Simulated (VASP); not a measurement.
CoO:

```xyz
2
Lattice="0.0000 2.1315 2.1315 2.1315 0.0000 2.1315 2.1315 2.1315 0.0000" Properties=species:S:1:pos:R:3 pbc="T T T"
Co    0.0000    0.0000    0.0000
O     2.1315    2.1315    2.1315
```

Base run:

```yaml
Program: VASP 6.6.1
Functional: PBEsol
Potentials_or_basis: VASP PAW PBE potentials, release 64 (Co, O)
Cutoff: 520 eV
k_mesh: 8 × 8 × 8
Occupations: gaussian, width 0.05 eV
Spin: collinear spin, random start
Starting_moments: "[0.63, 0.0] μB"
Hubbard_terms: Co d U = 7 eV
```

Its results: band gap on the k mesh none (metal or under the smearing width); pressure -12.1 GPa.

Q: The run is repeated on the same cell with these changes: spin from collinear spin, random start to no spin polarisation; further incar settings from ALGO = Fast; EDIFF = 1e-06 to ALGO = Fast; EDIFF = 1e-06; NBANDS = 14. What comes out?

A: Band gap on the k mesh none (metal or under the smearing width); pressure -29.9 GPa.

Caveats: the PAW data sets were made with another functional, which shifts forces and pressure a little; a cell with one magnetic atom can't hold antiferromagnetic order, which such compounds often take (some runs); the pressure on the cell as given is tens of GPa (some runs); an odd number of electrons without spin polarisation forces a metal (some runs); a magnetic or distorted state may lie lower (some runs); U without spin polarisation on a metal has little footing (some runs).

Not every run made on this cell is shown here.

Cost: of two timed runs behind this (PBEsol+U single point; inputs of 2 atoms), the shorter took 4.1 s of wall time and the longer 7.6 s, on one MPI rank of Intel Xeon 6975P-C (Granite Rapids). Launch command: `mpirun -np 1 vasp_std > vasp.out`. The hosts were shared, so the times are rough.
